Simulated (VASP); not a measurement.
# ScCo (Pm-3m) in VASP: single point with r2SCAN

Aim: the single point of ScCo with r2SCAN.

Everything below comes from runs of VASP 6.6.1. Logs are shortened: lines on timing, memory, paths and dates and some standing lists are left out, and cuts for length are marked.

**1. The cell of the first run**

Symmetry: Pm-3m, No. 221, cubic system. Conventional cell: a = 3.145 Å, b = 3.145 Å, c = 3.145 Å, α = 90.00°, β = 90.00°, γ = 90.00°. Sc (site symmetry m-3m) has 8 Co at 2.72 Å and 6 Sc at 3.15 Å within 3.6 Å. Co (site symmetry m-3m) has 8 Sc at 2.72 Å and 6 Co at 3.15 Å within 3.6 Å.

**2. Single point, r2SCAN, collinear spin, ferrimagnetic start**

The input, POSCAR:

```
ScCo
1.0
    3.1450000000      0.0000000000      0.0000000000
    0.0000000000      3.1450000000      0.0000000000
    0.0000000000      0.0000000000      3.1450000000
Sc Co
1 1
Direct
    0.5000000000      0.5000000000      0.5000000000
    0.0000000000      0.0000000000      0.0000000000
```

The input, INCAR.step1:

```
SYSTEM = ScCo
PREC     = Accurate       ! precision mode
ENCUT    = 520            ! plane-wave cutoff, eV
ISMEAR   = -1             ! smearing method
SIGMA    = 0.05           ! smearing width, eV
LREAL    = .False.        ! projectors in reciprocal space
LASPH    = .True.         ! aspherical terms in the spheres
NELM     = 150            ! most SCF steps
ISPIN    = 2              ! spin polarisation
MAGMOM   = -0.6 0.9       ! initial moments
NUPDOWN  = 0.3            ! fixed moment
LMAXMIX  = 4              ! l up to which the mixer works
NBANDS   = 21             ! bands
GGA      = PE             ! functional
ALGO     = Normal         ! electronic algorithm
EDIFF    = 1E-4           ! SCF threshold, eV
LWAVE    = .True.         ! write WAVECAR
LCHARG   = .False.        ! write CHGCAR
```

The input, INCAR.step2:

```
SYSTEM = ScCo
PREC     = Accurate       ! precision mode
ENCUT    = 520            ! plane-wave cutoff, eV
EDIFF    = 1E-6           ! SCF threshold, eV
ISMEAR   = -1             ! smearing method
SIGMA    = 0.05           ! smearing width, eV
LREAL    = .False.        ! projectors in reciprocal space
LASPH    = .True.         ! aspherical terms in the spheres
NELM     = 150            ! most SCF steps
ALGO     = Normal         ! electronic algorithm
ISIF     = 2              ! what is computed and relaxed
LWAVE    = .False.        ! write WAVECAR
LCHARG   = .False.        ! write CHGCAR
ISPIN    = 2              ! spin polarisation
MAGMOM   = -0.6 0.9       ! initial moments
LORBIT   = 11             ! projections on sites
NUPDOWN  = 0.3            ! fixed moment
LMAXMIX  = 4              ! l up to which the mixer works
METAGGA  = R2SCAN         ! meta-GGA
LMIXTAU  = .True.       
NBANDS   = 21             ! bands
ISTART   = 1
```

The input, KPOINTS:

```
regular mesh
0
Gamma
  9 9 9
  0 0 0
```

Potentials or basis: VASP PAW PBE potentials, release 64 (Sc_sv, Co).

Launch:

```console
cat potpaw_PBE.64/Sc_sv/POTCAR potpaw_PBE.64/Co/POTCAR > POTCAR
cp INCAR.step1 INCAR
mpirun -np 1 vasp_std > vasp.out
cp INCAR.step2 INCAR
mpirun -np 1 vasp_std > vasp.out
```

OUTCAR:

```text
SYSTEM = ScCo
   PREC = Accurate
   ENCUT = 520
   EDIFF = 1E-6
   ISMEAR = -1
   LREAL = .False.
   LASPH = .True.
   NELM = 150
   ISIF = 2
   ISPIN = 2
   LORBIT = 11
   NUPDOWN = 0.3
   METAGGA = R2SCAN
   ISTART = 1

 ion  position               nearest neighbor table
   1  0.500  0.500  0.500-   2 2.72   2 2.72   2 2.72   2 2.72   2 2.72   2 2.72   2 2.72   2 2.72

   2  0.000  0.000  0.000-   1 2.72   1 2.72   1 2.72   1 2.72   1 2.72   1 2.72   1 2.72   1 2.72

  LATTYP: Found a simple cubic cell.
 ALAT       =     3.1450000000

  Lattice vectors:

 A1 = (   3.1450000000,   0.0000000000,   0.0000000000)
 A2 = (   0.0000000000,   3.1450000000,   0.0000000000)
 A3 = (   0.0000000000,   0.0000000000,   3.1450000000)

Analysis of symmetry for initial positions (statically):
=====================================================================
 Subroutine PRICEL returns:
 Original cell was already a primitive cell.

 Routine SETGRP: Setting up the symmetry group for a
 simple cubic supercell.

 Subroutine GETGRP returns: Found 48 space group operations
 (whereof 48 operations were pure point group operations)
 out of a pool of 48 trial point group operations.

The static configuration has the point symmetry O_h .

Analysis of symmetry for dynamics (positions and initial velocities):
=====================================================================
 Subroutine PRICEL returns:
 Original cell was already a primitive cell.

 Routine SETGRP: Setting up the symmetry group for a
 simple cubic supercell.

 Subroutine GETGRP returns: Found 48 space group operations
 (whereof 48 operations were pure point group operations)
 out of a pool of 48 trial point group operations.

The dynamic configuration has the point symmetry O_h .

Analysis of structural, dynamic, and magnetic symmetry:
=====================================================================
 Subroutine PRICEL returns:
 Original cell was already a primitive cell.

 Routine SETGRP: Setting up the symmetry group for a
 simple cubic supercell.

 Subroutine GETGRP returns: Found 48 space group operations
 (whereof 48 operations were pure point group operations)
 out of a pool of 48 trial point group operations.

The overall configuration has the point symmetry O_h .

 Subroutine INISYM returns: Found 48 space group operations
 (whereof 48 operations are pure point group operations),
 and found     1 'primitive' translations

----------------------------------------------------------------------------------------

                                     Primitive cell

  volume of cell :      31.1073

  direct lattice vectors                    reciprocal lattice vectors
     3.145000000  0.000000000  0.000000000     0.317965024  0.000000000  0.000000000
     0.000000000  3.145000000  0.000000000     0.000000000  0.317965024  0.000000000
     0.000000000  0.000000000  3.145000000     0.000000000  0.000000000  0.317965024

  length of vectors
     3.145000000  3.145000000  3.145000000     0.317965024  0.317965024  0.317965024

  position of ions in fractional coordinates (direct lattice)
     0.500000000  0.500000000  0.500000000
     0.000000000  0.000000000  0.000000000

  ion indices of the primitive-cell ions
   primitive index   ion index
                 1           1
                 2           2

----------------------------------------------------------------------------------------

 KPOINTS: regular mesh

Automatic generation of k-mesh.
 Grid dimensions read from file:
 generate k-points for:    9    9    9

 Generating k-lattice:

  Cartesian coordinates                     Fractional coordinates (reciprocal lattice)
     0.035329447  0.000000000  0.000000000     0.111111111  0.000000000  0.000000000
     0.000000000  0.035329447  0.000000000     0.000000000  0.111111111  0.000000000
     0.000000000  0.000000000  0.035329447     0.000000000  0.000000000  0.111111111

  Length of vectors
     0.035329447  0.035329447  0.035329447

  Shift w.r.t. Gamma in fractional coordinates (k-lattice)
     0.000000000  0.000000000  0.000000000

 Subroutine IBZKPT returns following result:
 ===========================================

 Found     35 irreducible k-points:

 Following reciprocal coordinates:
            Coordinates               Weight
  0.000000  0.000000  0.000000      1.000000
  0.111111  0.000000  0.000000      6.000000
  0.222222  0.000000  0.000000      6.000000
  0.333333  0.000000  0.000000      6.000000
  0.444444  0.000000  0.000000      6.000000
  0.111111  0.111111  0.000000     12.000000
[... 16 lines left out ...]
  0.333333  0.333333  0.111111     24.000000
  0.444444  0.333333  0.111111     48.000000
 [... further k-points ...]
   k-points           NKPTS =     35   k-points in BZ     NKDIM =     35   number of bands    NBANDS=     21
   number of dos      NEDOS =    301   number of ions     NIONS =      2
   total plane-waves  NPLWV =  13824
   dimension x,y,z NGX =    24 NGY =   24 NGZ =   24
   dimension x,y,z NGXF=    48 NGYF=   48 NGZF=   48
   ions per type =               1   1
   NGX,Y,Z   is equivalent  to a cutoff of  12.69, 12.69, 12.69 a.u.
   NGXF,Y,Z  is equivalent  to a cutoff of  25.37, 25.37, 25.37 a.u.
 SYSTEM =  ScCo
   PREC   = accura    normal or accurate (medium, high low for compatibility)
   ISTART =      1    job   : 0-new  1-cont  2-samecut
   ICHARG =      0    charge: 1-file 2-atom 10-const
   ISPIN  =      2    spin polarized calculation?
   LNONCOLLINEAR =      F non collinear calculations
   LSORBIT =      F    spin-orbit coupling
   LASPH  =      T    aspherical Exc in radial PAW
   ENCUT  =  520.0 eV  38.22 Ry    6.18 a.u.   5.85  5.85  5.85*2*pi/ulx,y,z
   NELM   =    150;   NELMIN=  2; NELMDL=  0     # of ELM steps
   EDIFF  = 0.1E-05   stopping-criterion for ELM
   LREAL  =      F    real-space projection
   EDIFFG = 0.1E-04   stopping-criterion for IOM
   NSW    =      0    number of steps for IOM
   IBRION =     -1    ionic relax: 0-MD 1-quasi-New 2-CG
   NFREE  =      0    steps in history (QN), initial steepest desc. (CG)
   ISIF   =      2    stress and relaxation
   ISYM   =      2    0-nonsym 1-usesym 2-fastsym
   POTIM  = 0.5000    time-step for ionic-motion
   TEBEG  =    0.0;   TEEND  =   0.0 temperature during run
   PSTRESS=    0.0 pullay stress
   NELECT =      20.0000    total number of electrons
   NUPDOWN=       0.3000    fix difference up-down
   EMIN   =  10.00;   EMAX   =-10.00  energy-range for DOS
   EFERMI =   0.00;   METHOD = LEGACY
   ISMEAR =    -1;   SIGMA  =   0.05  broadening in eV -4-tet -1-fermi 0-gaus
   EFERMI_NEDOS =   21; number of points for ismear=-14 and -15
   IALGO  =     38    algorithm
   IMIX   =      4    mixing-type and parameters
     AMIX     =   0.40;   BMIX     =  1.00
     AMIX_MAG =   1.60;   BMIX_MAG =  1.00
  volume/ion in A,a.u.               =      15.55       104.96
  Fermi-wavevector in a.u.,A,eV,Ry     =   1.412963  2.670113 27.163555  1.996465
  Thomas-Fermi vector in A             =   2.534658
   LORBIT       =     11    0 simple, 1 ext, 2 COOP (PROOUT), +10 PAW based schemes
   METAGGA = R2SCAN    functional components
   LHFCALC =     F    Hartree Fock is set to
   AEXX    =    0.0000 exact exchange contribution
   IVDW    =     0    specifies the selected vdW correction
   LEPSILON=     F    determine dielectric tensor
   LRPA    =     F    only Hartree local field effects (RPA)
 spin polarized calculation
  energy-cutoff  :      520.00
  volume of cell :       31.11
 maximum number of plane-waves:       861
 NGX is ok and might be reduce to    24
   NGX = 11   NGY = 11   NGZ = 11

 number of electron      19.9999992 magnetization       0.2999998

 Free energy of the ion-electron system (eV)
  ---------------------------------------------------
  ext. energy  EPLUGINS =         0.00000000
  ---------------------------------------------------
  free energy    TOTEN  =       -25.20574099 eV

  energy without entropy =      -25.19562259  energy(sigma->0) =      -25.20068179

 E-fermi :   6.1915     XC(G=0): -12.5607

 val. band max:        6.3347253581   @ k =   0.4444   0.2222   0.0000
 cond. band min:       6.2313735390   @ k =   0.4444   0.3333   0.0000
 fundamental gap:     -0.1033518192
 Fermi energy:         6.3606592026

 spin component 1

 k-point     1 :       0.0000    0.0000    0.0000
  band No.  band energies     occupation
      1     -44.1355      1.00000
      2     -21.6744      1.00000
      3     -21.6744      1.00000
      4     -21.6744      1.00000
      5      -0.0020      1.00000
      6       3.1082      1.00000
[... 13 lines left out ...]
     20      22.0719      0.00000
     21      24.9052      0.00000

 k-point     2 :       0.1111    0.0000    0.0000
  band No.  band energies     occupation
      1     -44.1315      1.00000
      2     -21.7143      1.00000
      3     -21.6713      1.00000
      4     -21.6713      1.00000
      5       0.2284      1.00000
      6       3.1715      1.00000
[... 13 lines left out ...]
     20      22.5868      0.00000
     21      25.6970      0.00000
[... 487 lines left out ...]
      5       2.9431      1.00000
      6       3.7668      1.00000
[... 13 lines left out ...]
     20      23.0680      0.00000
     21      23.5643      0.00000

 k-point    24 :       0.4444    0.3333    0.1111
  band No.  band energies     occupation
      1     -44.0758      1.00000
      2     -21.9514      1.00000
      3     -21.8740      1.00000
      4     -21.6608      1.00000
      5       3.0679      1.00000
      6       3.7672      1.00000
[... 13 lines left out ...]
     20      22.2357      0.00000
     21      22.9601      0.00000

 [... further k-points ...]

 spin component 2

 k-point     1 :       0.0000    0.0000    0.0000
  band No.  band energies     occupation
      1     -44.5462      1.00000
      2     -22.0805      1.00000
      3     -22.0805      1.00000
      4     -22.0805      1.00000
      5      -0.8627      1.00000
      6       4.3006      1.00000
[... 13 lines left out ...]
     20      21.9550      0.00000
     21      25.0980      0.00000

 k-point     2 :       0.1111    0.0000    0.0000
  band No.  band energies     occupation
      1     -44.5419      1.00000
      2     -22.1242      1.00000
      3     -22.0771      1.00000
      4     -22.0771      1.00000
      5      -0.6251      1.00000
      6       4.3777      1.00000
[... 13 lines left out ...]
     20      22.4485      0.00000
     21      25.8709      0.00000
[... 487 lines left out ...]
      5       2.5859      1.00000
      6       4.2646      1.00000
[... 13 lines left out ...]
     20      22.5141      0.00000
     21      23.4027      0.00000

 k-point    24 :       0.4444    0.3333    0.1111
  band No.  band energies     occupation
      1     -44.4808      1.00000
      2     -22.3830      1.00000
      3     -22.2984      1.00000
      4     -22.0656      1.00000
      5       3.1378      1.00000
      6       3.9119      1.00000
[... 13 lines left out ...]
     20      21.7045      0.00000
     21      22.7071      0.00000

 [... further k-points ...]
[... 5 lines left out ...]
  --------------------------------------------------------------------------------------
  -------------------------------------------------------------------------------------
  Total        0.0092219      0.0092219      0.0092219      0.0000000     -0.0000000     -0.0000000
  in kB        0.4749728      0.4749728      0.4749728      0.0000000     -0.0000000     -0.0000000
  external PRESSURE =       0.4749728 kB  Pullay stress =       0.0000000 kB

 VOLUME and BASIS-vectors are now :
 -----------------------------------------------------------------------------
  energy-cutoff  :      520.00
  volume of cell :       31.11
      direct lattice vectors                 reciprocal lattice vectors
     3.145000000  0.000000000  0.000000000     0.317965024  0.000000000  0.000000000
     0.000000000  3.145000000  0.000000000     0.000000000  0.317965024  0.000000000
     0.000000000  0.000000000  3.145000000     0.000000000  0.000000000  0.317965024

 POSITION                                       TOTAL-FORCE (eV/Angst)
 -----------------------------------------------------------------------------------
      1.57250      1.57250      1.57250         0.000000      0.000000      0.000000
      0.00000      0.00000      0.00000         0.000000      0.000000      0.000000
 -----------------------------------------------------------------------------------
    total drift:                                0.000000      0.000000     -0.000000

  FREE ENERGIE OF THE ION-ELECTRON SYSTEM (eV)
  ---------------------------------------------------
  free  energy   TOTEN  =       -25.2057409925 eV

  energy  without entropy=      -25.1956225883  energy(sigma->0) =      -25.20068179

 total charge

# of ion       s       p       d       tot
------------------------------------------
    1        2.263   6.185   1.093   9.541
    2        0.537   0.346   7.328   8.211
--------------------------------------------------
tot          2.800   6.531   8.421  17.752

 magnetization (x)

# of ion       s       p       d       tot
------------------------------------------
    1       -0.028  -0.060  -0.380  -0.467
    2        0.037  -0.110   1.195   1.122
--------------------------------------------------
tot          0.009  -0.170   0.815   0.655
```

Wall time 4.6 min (1 thread of AMD EPYC 7R43 (Zen 3), shared host); peak memory 0.14 GiB.

What came out:

- Free energy: -25.2057 eV
- Pressure: 0.0 GPa
- Net moment: 0.30 μB per cell
- Site moments: Sc -0.47; Co +1.12 μB
- Valence electrons inside the program's atomic spheres: Sc 9.54; Co 8.21

Caveat: the PAW data sets were made with another functional, which shifts forces and pressure a little; the total moment is fixed, so each spin has its own Fermi level.
